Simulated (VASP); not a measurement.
# Cu2SeS with TPSS + D2: from relaxation to properties, part 2 of 2

Wanted: the relaxed cell of Cu2SeS and its properties. The cell is invented: it takes the structure of a Materials Project entry for CuS (space group 216 there), with some of its atoms replaced by other elements, volume scaled by an estimate. It may not be a known or stable phase. Left out of this account: at least 1 further run (core levels: core levels are not valid at this level).

VASP 6.6.1, plane waves and PAW; the level of theory is named at each step.

So far. Step 4 (Density, ELF and potential (TPSS + D2)): In this run the pressure is 0.03 GPa, small enough to go on; single stress components reach 0.04 GPa. Step 5 (Band structure (TPSS + D2)): There is no gap at this level. The relaxed cell has a = 3.663, c = 18.285 Å (conventional setting).

### 6. Total and projected DOS (TPSS + D2)

A density of states needs more k-points than a total energy, and tetrahedra (ISMEAR = -5) or a smearing that fits the mesh; LORBIT projects the states on the PAW spheres. The mesh is finer than in the run before.

INCAR reads:

```
SYSTEM = Cu2SeS
PREC = Accurate
ENCUT = 400
EDIFF = 1E-06
NELM = 100
ISMEAR = -5
SIGMA = 0.05
LREAL = .FALSE.
ALGO = Normal
METAGGA = TPSS
IVDW = 10
LASPH = .TRUE.
NBANDS = 31
LORBIT = 11
LWAVE = .FALSE.
LCHARG = .FALSE.
KPAR = 2
NEDOS = 2001
```

POSCAR reads:

```
Cu2SeS
1.0
    1.8315261893      1.0574321058      6.0951431611
   -1.8315261893      1.0574321058      6.0951431611
    0.0000000000     -2.1148642116      6.0951431611
Se Cu S
1 2 1
Direct
    0.0030123159      0.0030123159      0.0030123159
    0.1313189986      0.1313189986      0.1313189986
    0.6173115375      0.6173115375      0.6173115375
    0.4983571479      0.4983571479      0.4983571479
```

KPOINTS reads:

```
Automatic mesh
0
Gamma
11 11 11
0 0 0
```

The projector-augmented-wave data sets are Se, Cu and S (PBE family, release 64).

The run is started by

```
$ mpirun -np 2 vasp_std
```

The job ended after 11 min (2 MPI ranks of Intel Xeon 6975P-C (Granite Rapids), shared host; peak memory 0.78 GiB).

With tetrahedra the forces and stress of a metal are not exact derivatives of the energy.

Numbers from this step:

```
irreducible k-points                                 : 146
free energy (TOTEN)                                  : -45.80 eV
Fermi energy                                         : 4.530 eV
pressure                                             : 0.04729 GPa
DOS at the Fermi level, one point of the energy grid : 3.291 states/eV/cell
```

The density of states has structure finer than the step of the table below, so its rows give means over 0.5 eV, whole bins alone (the curve runs from -12.0 to 5.12 eV). Peaks (eV: height): total -4.29: 11.7, -3.81: 13.1, -2.84: 24.8, -2.70: 30.6; Cu d -3.81: 7.68, -2.84: 22.7, -2.70: 28.5, -2.42: 6.57; Se p -5.33: 0.877, -3.95: 1.57, -3.81: 2.35, -0.48: 0.618; S p -5.40: 1.33, -4.29: 2.01, -3.74: 0.586, -1.04: 0.519; Cu p -4.29: 0.335, -3.95: 0.297, -3.74: 0.400, -1.04: 0.251.

States under -12.0 eV and over 5.1 eV are left out. Density of states against energy, zero at the Fermi level; means over each step; values in states/eV/cell:

| energy (eV) | total | Cu d | Se p | S p | Cu p | Cu s |
| --- | --- | --- | --- | --- | --- | --- |
| -6.5 | 0 | 0 | 0 | 0 | 0 | 0 |
| -6.0 | 0.298 | 0.0284 | 0.0280 | 0.0650 | 0.00771 | 0.0424 |
| -5.5 | 5.21 | 0.729 | 0.601 | 1.00 | 0.141 | 0.646 |
| -5.0 | 2.42 | 0.625 | 0.303 | 0.395 | 0.0645 | 0.195 |
| -4.5 | 6.09 | 2.74 | 0.524 | 1.06 | 0.191 | 0.138 |
| -4.0 | 8.69 | 4.78 | 1.35 | 0.669 | 0.259 | 0.0612 |
| -3.5 | 1.31 | 0.726 | 0.235 | 0.0727 | 0.0494 | 0.00217 |
| -3.0 | 8.42 | 7.66 | 0.0272 | 0.0194 | 0.0240 | 0.0221 |
| -2.5 | 11.1 | 10.1 | 0.0839 | 0.0509 | 0.0592 | 0.0750 |
| -2.0 | 3.74 | 2.75 | 0.152 | 0.127 | 0.101 | 0.0923 |
| -1.5 | 3.99 | 2.36 | 0.288 | 0.313 | 0.199 | 0.0733 |
| -1.0 | 3.70 | 1.90 | 0.332 | 0.420 | 0.213 | 0.0619 |
| -0.5 | 3.32 | 1.44 | 0.506 | 0.373 | 0.209 | 0.0435 |
| 0.0 | 3.18 | 1.23 | 0.579 | 0.433 | 0.205 | 0.0265 |
| 0.5 | 1.67 | 0.613 | 0.354 | 0.243 | 0.0935 | 0.0110 |
| 1.0 | 0.803 | 0.286 | 0.195 | 0.125 | 0.0340 | 0.00294 |
| 1.5 | 0.0511 | 0.0181 | 0.0134 | 0.00860 | 0.00155 | 3.9e-5 |
| 2.0 | 0 | 0 | 0 | 0 | 0 | 0 |
| 2.5 | 0 | 0 | 0 | 0 | 0 | 0 |
| 3.0 | 0 | 0 | 0 | 0 | 0 | 0 |
| 3.5 | 0.00407 | 4.8e-5 | 8.3e-5 | 1.2e-4 | 1.3e-6 | 6.8e-4 |
| 4.0 | 0.186 | 0.0192 | 0.00315 | 0.00359 | 0.0148 | 0.00964 |
| 4.5 | 0.790 | 0.0718 | 0.0170 | 0.0198 | 0.0669 | 0.0497 |

The finer mesh and the other smearing move the Fermi level by -0.03 eV from the 7×7×7 run, a small shift, which tests the Fermi level alone. Of the states within 0.3 eV of the Fermi level, the largest shares in the PAW spheres are Cu d 39 %, Se p 18 % and S p 14 %. The rest lies in smaller channels or between the spheres.

### 7. Band structure (TPSS + D2 + SOC)

This step: TPSS with D2, spin-orbit coupling, no spin polarisation; plane waves and PAW (Se, Cu, S); invented cell (VASP 6.6.1).

The mesh alone shows little of the dispersion and can miss band extrema, so KPOINTS_OPT adds a path through the symmetry points after the self-consistent cycle. Spin-orbit coupling needs spinors and the noncollinear program, where each band holds one electron.

INCAR reads:

```
SYSTEM = Cu2SeS
PREC = Accurate
ENCUT = 400
EDIFF = 1E-06
NELM = 100
ISMEAR = -1
SIGMA = 0.05
LREAL = .FALSE.
ALGO = Normal
METAGGA = TPSS
IVDW = 10
LASPH = .TRUE.
LNONCOLLINEAR = .TRUE.
MAGMOM = 0 0 0 0 0 0 0 0 0 0 0 0
NBANDS = 46
GGA_COMPAT = .FALSE.
LSORBIT = .TRUE.
LMAXMIX = 4
LORBIT = 11
LWAVE = .FALSE.
LCHARG = .FALSE.
KPAR = 2
```

POSCAR is that of step 6.

KPOINTS reads:

```
Automatic mesh
0
Gamma
6 6 6
0 0 0
```

KPOINTS_OPT reads:

```
Line mode
16
Line-mode
Reciprocal
  0.00000000   0.00000000   0.00000000 GAMMA
  0.50000000   0.00000000   0.00000000 L

  0.50000000   0.00000000   0.00000000 L
  0.50000000   0.18673198  -0.18673198 B1

  0.81326802   0.50000000   0.18673198 B
  0.50000000   0.50000000   0.50000000 Z

  0.50000000   0.50000000   0.50000000 Z
  0.00000000   0.00000000   0.00000000 GAMMA

  0.00000000   0.00000000   0.00000000 GAMMA
  0.34336599   0.00000000  -0.34336599 X

  0.65663401   0.34336599   0.00000000 Q
  0.50000000   0.50000000   0.00000000 F

  0.50000000   0.50000000   0.00000000 F
  0.65663401   0.65663401   0.18673198 P1

  0.65663401   0.65663401   0.18673198 P1
  0.50000000   0.50000000   0.50000000 Z

  0.50000000   0.00000000   0.00000000 L
  0.81326802   0.34336599   0.34336599 P
```

The run is started by

```
$ mpirun -np 2 vasp_ncl
```

Wall time 35 min (2 MPI ranks).

The run was cut off at its time limit.

The self-consistent loop had finished, and the limit fell in the path of KPOINTS_OPT; fewer path points or more time would be the way on.

### 8. What came out

* relaxed volume: 17.71 Å³/atom
* relaxed conventional cell a, b, c: 3.663, 3.663, 18.285 Å; angles 90.0, 90.0, 120.0°
* space group after relaxing, within 0.02 Å: R3m (No. 160)
* band gap: none, a metal
* DOS at the Fermi level: 3.29 states/eV/cell

With TPSS + D2, Cu2SeS relaxes to 17.71 Å³/atom in space group R3m (held by the symmetry of the run) and comes out as a metal. Not obtained: band structure (TPSS + D2 + SOC), because the run hit its time limit. Band structure (TPSS + D2): Of the bands kept, 5 cross the Fermi level on this path. Spin-orbit coupling is left out of the runs that finished; it would split some degenerate bands. The k-sampling is coarse for a metal, so the Fermi level, pressures and the shape of the cell carry errors. Magnetism was not tested. No search among competing phases was made. All values are for a static lattice at zero temperature.

[Lines on the potential files, build, host, timing and source positions are cut from VASP's logs without a mark.]

[Logs are printed without paths, hosts, clocks, repeated set-up lines and the standing remarks that a program may print on its own settings, such as how far it seeks lower states.]

[Hosts, paths, dates, database ids (printed as entryN), source tags and the programs' standing remarks are cut or masked in the printed files.]

[A measured line is paired with the nearest computed mode of its activity, which favours agreement.]

[In band tables of VASP the shares of atoms and orbitals are scaled to a sum of 1 inside the atoms' spheres.]
